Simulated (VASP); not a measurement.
# Ta3Ru (Fm-3m) in VASP: single point with r2SCAN

Aim: the single point of Ta3Ru with r2SCAN.

All numbers are computed with VASP 6.6.1; they aren't measurements. Logs are shortened: lines on timing, memory, paths and dates and some standing lists are left out, and cuts for length are marked.

## 1. The cell of the first run

Symmetry: Fm-3m, No. 225, cubic system. Conventional cell: a = 6.437 Å, b = 6.437 Å, c = 6.437 Å, α = 90.00°, β = 90.00°, γ = 90.00°. Ta (site symmetry -43m) has 10 Ta at 2.79 to 3.22 Å and 4 Ru at 2.79 Å within 3.7 Å. Within 3.7 Å of Ta (site symmetry m-3m) lie 8 Ta at 2.79 Å and 6 Ru at 3.22 Å. Within 3.7 Å of Ru (site symmetry m-3m) lie 14 Ta at 2.79 to 3.22 Å.

## 2. Single point, r2SCAN

POSCAR reads:

```
Ta3Ru
1.0
    0.0000000000      3.2182900000      3.2182900000
    3.2182900000      0.0000000000      3.2182900000
    3.2182900000      3.2182900000      0.0000000000
Ta Ru
3 1
Direct
    0.2500000000      0.2500000000      0.2500000000
    0.7500000000      0.7500000000      0.7500000000
    0.5000000000      0.5000000000      0.5000000000
    0.0000000000      0.0000000000      0.0000000000
```

INCAR.step1 reads:

```
PREC = Accurate
ENCUT = 550
ISMEAR = 0
SIGMA = 0.1
LREAL = F
LASPH = T
NELM = 120
NBANDS = 32
GGA = PE
ALGO = Normal
EDIFF = 1E-5
LWAVE = T
LCHARG = F
GGA_COMPAT = F
```

INCAR.step2 reads:

```
PREC = Accurate
ENCUT = 550
EDIFF = 1E-6
ISMEAR = 0
SIGMA = 0.1
LREAL = F
LASPH = T
NELM = 120
ALGO = Normal
ISIF = 2
LWAVE = F
LCHARG = F
METAGGA = R2SCAN
LMIXTAU = T
NBANDS = 32
ISTART = 1
GGA_COMPAT = F
```

KPOINTS reads:

```
regular mesh
0
Gamma
  7 7 7
```

Potentials or basis: VASP PAW PBE potentials, release 64 (Ta_pv, Ru_pv).

Launch:

```bash
> cat potpaw_PBE.64/Ta_pv/POTCAR potpaw_PBE.64/Ru_pv/POTCAR > POTCAR
> cp INCAR.step1 INCAR
> mpirun -np 1 vasp_std > vasp.out
> cp INCAR.step2 INCAR
> mpirun -np 1 vasp_std > vasp.out
```

OUTCAR:

```text
PREC = Accurate
   ENCUT = 550
   EDIFF = 1E-6
   ISMEAR = 0
   LREAL = F
   LASPH = T
   NELM = 120
   ISIF = 2
   METAGGA = R2SCAN
   ISTART = 1

 ion  position               nearest neighbor table
   1  0.250  0.250  0.250-   4 2.79   4 2.79   4 2.79   3 2.79   4 2.79   3 2.79   3 2.79   3 2.79
                             2 3.22   2 3.22   2 3.22   2 3.22   2 3.22   2 3.22
   2  0.750  0.750  0.750-   3 2.79   3 2.79   3 2.79   3 2.79   4 2.79   4 2.79   4 2.79   4 2.79
                             1 3.22   1 3.22   1 3.22   1 3.22   1 3.22   1 3.22
   3  0.500  0.500  0.500-   1 2.79   1 2.79   1 2.79   1 2.79   2 2.79   2 2.79   2 2.79   2 2.79
                             4 3.22   4 3.22   4 3.22   4 3.22   4 3.22   4 3.22
   4  0.000  0.000  0.000-   2 2.79   2 2.79   2 2.79   1 2.79   2 2.79   1 2.79   1 2.79   1 2.79
                             3 3.22   3 3.22   3 3.22   3 3.22   3 3.22   3 3.22

  LATTYP: Found a face centered cubic cell.
 ALAT       =     6.4365800000

  Lattice vectors:

 A1 = (   0.0000000000,   3.2182900000,   3.2182900000)
 A2 = (   3.2182900000,   0.0000000000,   3.2182900000)
 A3 = (   3.2182900000,   3.2182900000,   0.0000000000)

Analysis of symmetry for initial positions (statically):
=====================================================================
 Subroutine PRICEL returns:
 Original cell was already a primitive cell.

 Routine SETGRP: Setting up the symmetry group for a
 face centered cubic supercell.

 Subroutine GETGRP returns: Found 48 space group operations
 (whereof 48 operations were pure point group operations)
 out of a pool of 48 trial point group operations.

The static configuration has the point symmetry O_h .

Analysis of symmetry for dynamics (positions and initial velocities):
=====================================================================
 Subroutine PRICEL returns:
 Original cell was already a primitive cell.

 Routine SETGRP: Setting up the symmetry group for a
 face centered cubic supercell.

 Subroutine GETGRP returns: Found 48 space group operations
 (whereof 48 operations were pure point group operations)
 out of a pool of 48 trial point group operations.

The dynamic configuration has the point symmetry O_h .

 Subroutine INISYM returns: Found 48 space group operations
 (whereof 48 operations are pure point group operations),
 and found     1 'primitive' translations

----------------------------------------------------------------------------------------

                                     Primitive cell

  volume of cell :      66.6662

  direct lattice vectors                    reciprocal lattice vectors
     0.000000000  3.218290000  3.218290000    -0.155362009  0.155362009  0.155362009
     3.218290000  0.000000000  3.218290000     0.155362009 -0.155362009  0.155362009
     3.218290000  3.218290000  0.000000000     0.155362009  0.155362009 -0.155362009

  length of vectors
     4.551349366  4.551349366  4.551349366     0.269094893  0.269094893  0.269094893

  position of ions in fractional coordinates (direct lattice)
     0.250000000  0.250000000  0.250000000
     0.750000000  0.750000000  0.750000000
     0.500000000  0.500000000  0.500000000
     0.000000000  0.000000000  0.000000000

  ion indices of the primitive-cell ions
   primitive index   ion index
                 1           1
                 2           2
                 3           3
                 4           4

----------------------------------------------------------------------------------------

 KPOINTS: regular mesh

Automatic generation of k-mesh.
 Grid dimensions read from file:
 generate k-points for:    7    7    7

 Generating k-lattice:

  Cartesian coordinates                     Fractional coordinates (reciprocal lattice)
    -0.022194573  0.022194573  0.022194573     0.142857143  0.000000000  0.000000000
     0.022194573 -0.022194573  0.022194573     0.000000000  0.142857143  0.000000000
     0.022194573  0.022194573 -0.022194573     0.000000000  0.000000000  0.142857143

  Length of vectors
     0.038442128  0.038442128  0.038442128

  Shift w.r.t. Gamma in fractional coordinates (k-lattice)
     0.000000000  0.000000000  0.000000000

 Subroutine IBZKPT returns following result:
 ===========================================

 Found     20 irreducible k-points:

 Following reciprocal coordinates:
            Coordinates               Weight
  0.000000  0.000000  0.000000      1.000000
  0.142857  0.000000  0.000000      8.000000
  0.285714  0.000000  0.000000      8.000000
  0.428571  0.000000  0.000000      8.000000
  0.142857  0.142857  0.000000      6.000000
  0.285714  0.142857  0.000000     24.000000
[... 12 lines left out ...]
 -0.428571  0.428571  0.142857     24.000000
 -0.285714  0.428571  0.142857     24.000000
   k-points           NKPTS =     20   k-points in BZ     NKDIM =     20   number of bands    NBANDS=     32
   number of dos      NEDOS =    301   number of ions     NIONS =      4
   total plane-waves  NPLWV =  46656
   dimension x,y,z NGX =    36 NGY =   36 NGZ =   36
   dimension x,y,z NGXF=    72 NGYF=   72 NGZF=   72
   ions per type =               3   1
   NGX,Y,Z   is equivalent  to a cutoff of  13.15, 13.15, 13.15 a.u.
   NGXF,Y,Z  is equivalent  to a cutoff of  26.30, 26.30, 26.30 a.u.
 SYSTEM =  unknown system
   PREC   = accura    normal or accurate (medium, high low for compatibility)
   ISTART =      1    job   : 0-new  1-cont  2-samecut
   ICHARG =      0    charge: 1-file 2-atom 10-const
   ISPIN  =      1    spin polarized calculation?
   LNONCOLLINEAR =      F non collinear calculations
   LSORBIT =      F    spin-orbit coupling
   LASPH  =      T    aspherical Exc in radial PAW
   ENCUT  =  550.0 eV  40.42 Ry    6.36 a.u.   8.70  8.70  8.70*2*pi/ulx,y,z
   NELM   =    120;   NELMIN=  2; NELMDL=  0     # of ELM steps
   EDIFF  = 0.1E-05   stopping-criterion for ELM
   LREAL  =      F    real-space projection
   EDIFFG = 0.1E-04   stopping-criterion for IOM
   NSW    =      0    number of steps for IOM
   IBRION =     -1    ionic relax: 0-MD 1-quasi-New 2-CG
   NFREE  =      0    steps in history (QN), initial steepest desc. (CG)
   ISIF   =      2    stress and relaxation
   ISYM   =      2    0-nonsym 1-usesym 2-fastsym
   POTIM  = 0.5000    time-step for ionic-motion
   TEBEG  =    0.0;   TEEND  =   0.0 temperature during run
   PSTRESS=    0.0 pullay stress
   NELECT =      47.0000    total number of electrons
   NUPDOWN=      -1.0000    fix difference up-down
   EMIN   =  10.00;   EMAX   =-10.00  energy-range for DOS
   EFERMI =   0.00;   METHOD = LEGACY
   ISMEAR =     0;   SIGMA  =   0.10  broadening in eV -4-tet -1-fermi 0-gaus
   EFERMI_NEDOS =   21; number of points for ismear=-14 and -15
   IALGO  =     38    algorithm
   IMIX   =      4    mixing-type and parameters
     AMIX     =   0.40;   BMIX     =  1.00
     AMIX_MAG =   1.60;   BMIX_MAG =  1.00
  volume/ion in A,a.u.               =      16.67       112.47
  Fermi-wavevector in a.u.,A,eV,Ry     =   1.457043  2.753411 28.884807  2.122973
  Thomas-Fermi vector in A             =   2.573890
   LORBIT       =      0    0 simple, 1 ext, 2 COOP (PROOUT), +10 PAW based schemes
   METAGGA = R2SCAN    functional components
   LHFCALC =     F    Hartree Fock is set to
   AEXX    =    0.0000 exact exchange contribution
   IVDW    =     0    specifies the selected vdW correction
   LEPSILON=     F    determine dielectric tensor
   LRPA    =     F    only Hartree local field effects (RPA)
 non-spin polarized calculation
 Gauss-broadening in eV      SIGMA  =   0.10
  energy-cutoff  :      550.00
  volume of cell :       66.67
 maximum number of plane-waves:      1968
   NGX = 17   NGY = 17   NGZ = 17

 number of electron      46.9999999 magnetization

 Free energy of the ion-electron system (eV)
  ---------------------------------------------------
  ext. energy  EPLUGINS =         0.00000000
  ---------------------------------------------------
  free energy    TOTEN  =      -172.12598830 eV

  energy without entropy =     -172.11920596  energy(sigma->0) =     -172.12259713

 E-fermi :   7.2177     XC(G=0): -14.1982

 val. band max:        7.1689255893   @ k =   0.2857   0.2857   0.0000
 cond. band min:       7.2337552687   @ k =   0.1429   0.0000   0.0000
 fundamental gap:      0.0648296793
 Fermi energy:         7.2176758864

 k-point     1 :       0.0000    0.0000    0.0000
  band No.  band energies     occupation
      1     -37.0155      2.00000
      2     -37.0155      2.00000
      3     -37.0155      2.00000
      4     -28.2603      2.00000
      5     -28.2603      2.00000
      6     -28.2603      2.00000
[... 24 lines left out ...]
     31      12.7967      0.00000
     32      12.7967      0.00000

 k-point     2 :       0.1429    0.0000    0.0000
  band No.  band energies     occupation
      1     -37.0159      2.00000
      2     -37.0159      2.00000
      3     -37.0155      2.00000
      4     -28.3314      2.00000
      5     -28.2934      2.00000
      6     -28.2934      2.00000
[... 24 lines left out ...]
     31      12.0612      0.00000
     32      12.7850      0.00000

 k-point     3 :       0.2857    0.0000    0.0000
  band No.  band energies     occupation
      1     -37.0167      2.00000
      2     -37.0167      2.00000
      3     -37.0154      2.00000
      4     -28.3489      2.00000
      5     -28.3382      2.00000
      6     -28.3382      2.00000
[... 24 lines left out ...]
     31      11.8397      0.00000
     32      12.3799      0.00000

 k-point     4 :       0.4286    0.0000    0.0000
  band No.  band energies     occupation
      1     -37.0174      2.00000
      2     -37.0174      2.00000
      3     -37.0152      2.00000
      4     -28.3653      2.00000
      5     -28.3653      2.00000
      6     -28.3113      2.00000
[... 514 lines left out ...]
     31      11.7291      0.00000
     32      12.2053      0.00000

 k-point    19 :      -0.4286    0.4286    0.1429
  band No.  band energies     occupation
      1     -37.0200      2.00000
      2     -37.0188      2.00000
      3     -37.0137      2.00000
      4     -28.5352      2.00000
      5     -28.4405      2.00000
      6     -28.2960      2.00000
[... 24 lines left out ...]
     31      11.6799      0.00000
     32      12.1312      0.00000

 k-point    20 :      -0.2857    0.4286    0.1429
  band No.  band energies     occupation
      1     -37.0198      2.00000
      2     -37.0171      2.00000
      3     -37.0154      2.00000
      4     -28.5410      2.00000
      5     -28.3734      2.00000
      6     -28.2658      2.00000
[... 24 lines left out ...]
     31      11.4311      0.00000
     32      12.4048      0.00000

------------------------ aborting loop because EDIFF is reached ----------------------------------------

  FORCE on cell =-STRESS in cart. coord.  units (eV):
  Direction    XX          YY          ZZ          XY          YZ          ZX
  --------------------------------------------------------------------------------------
  -------------------------------------------------------------------------------------
  Total       -0.0845781     -0.0845781     -0.0845781      0.0000000     -0.0000000     -0.0000000
  in kB       -2.0326516     -2.0326516     -2.0326516      0.0000000     -0.0000000     -0.0000000
  external PRESSURE =      -2.0326516 kB  Pullay stress =       0.0000000 kB

 VOLUME and BASIS-vectors are now :
 -----------------------------------------------------------------------------
  energy-cutoff  :      550.00
  volume of cell :       66.67
      direct lattice vectors                 reciprocal lattice vectors
     0.000000000  3.218290000  3.218290000    -0.155362009  0.155362009  0.155362009
     3.218290000  0.000000000  3.218290000     0.155362009 -0.155362009  0.155362009
     3.218290000  3.218290000  0.000000000     0.155362009  0.155362009 -0.155362009

 POSITION                                       TOTAL-FORCE (eV/Angst)
 -----------------------------------------------------------------------------------
      1.60915      1.60915      1.60915        -0.000000     -0.000000     -0.000000
      4.82744      4.82744      4.82744         0.000000      0.000000      0.000000
      3.21829      3.21829      3.21829         0.000000      0.000000      0.000000
      0.00000      0.00000      0.00000         0.000000      0.000000      0.000000
 -----------------------------------------------------------------------------------
    total drift:                                0.000000      0.000000      0.000000

  FREE ENERGIE OF THE ION-ELECTRON SYSTEM (eV)
  ---------------------------------------------------
  free  energy   TOTEN  =      -172.1259883010 eV

  energy  without entropy=     -172.1192059638  energy(sigma->0) =     -172.12259713
```

Wall time 2.5 min (1 thread of Intel Xeon 8481C, shared host); peak memory 0.24 GiB.

What came out:

```
Free energy            : -172.1260 eV
Pressure               : -0.2 GPa
Band gap on the k mesh : zero (an odd number of electrons rules out a gap without spin polarisation)
```

Caveat: the PAW data sets were made with another functional, which shifts forces and pressure a little; spin-orbit coupling is left out, which moves the levels of the heavy elements.

The gap in the log of VASP goes by the Fermi energy; the results here count the filled bands.